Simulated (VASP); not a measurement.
ZrTiCu, 6 atoms in the cell. The typed cell holds 6 atoms: a = 3.079 Å, b = 5.866 Å, c = 6.159 Å, α = 105.22°, β = 90.00°, γ = 105.22°. The cell comes from a database or a generator and needn't be the stable form of this composition. The cell isn't the ideal one: all Zr atoms moved 0.2 Å in one direction.

```yaml
Program: VASP 6.6.1
Task: atomic charges
Functional: PBE
Dispersion: MBD-FI
Potentials_or_basis: VASP PAW PBE potentials, release 64 (Zr_sv, Ti_sv, Cu)
Cutoff: 520 eV
k_mesh: 9 × 5 × 5
Occupations: gaussian, width 0.05 eV
Spin: no spin polarisation
Hubbard_terms: Cu d U = 5 eV, Ti d U = 1 eV, Zr d U = 2 eV
Further_INCAR_settings: ALGO = Normal; EDIFF = 1e-06
```

Potentials or basis: VASP PAW PBE potentials, release 64 (Zr_sv, Ti_sv, Cu).

Command:

```sh
$ cat potpaw_PBE.64/Zr_sv/POTCAR potpaw_PBE.64/Ti_sv/POTCAR potpaw_PBE.64/Cu/POTCAR > POTCAR
$ mpirun -np 1 vasp_std > vasp.out
```

Hardware: 1 thread of Intel(R) Xeon(R) 6975P-C (Granite Rapids), with other jobs on the host.

Problem. How long does it take, and how much memory?

Solution. It took 6.5 min on 1 thread of Intel(R) Xeon(R) 6975P-C (Granite Rapids) (shared host), peak memory 0.55 GiB. Counts: scf iterations 17, k points 113.
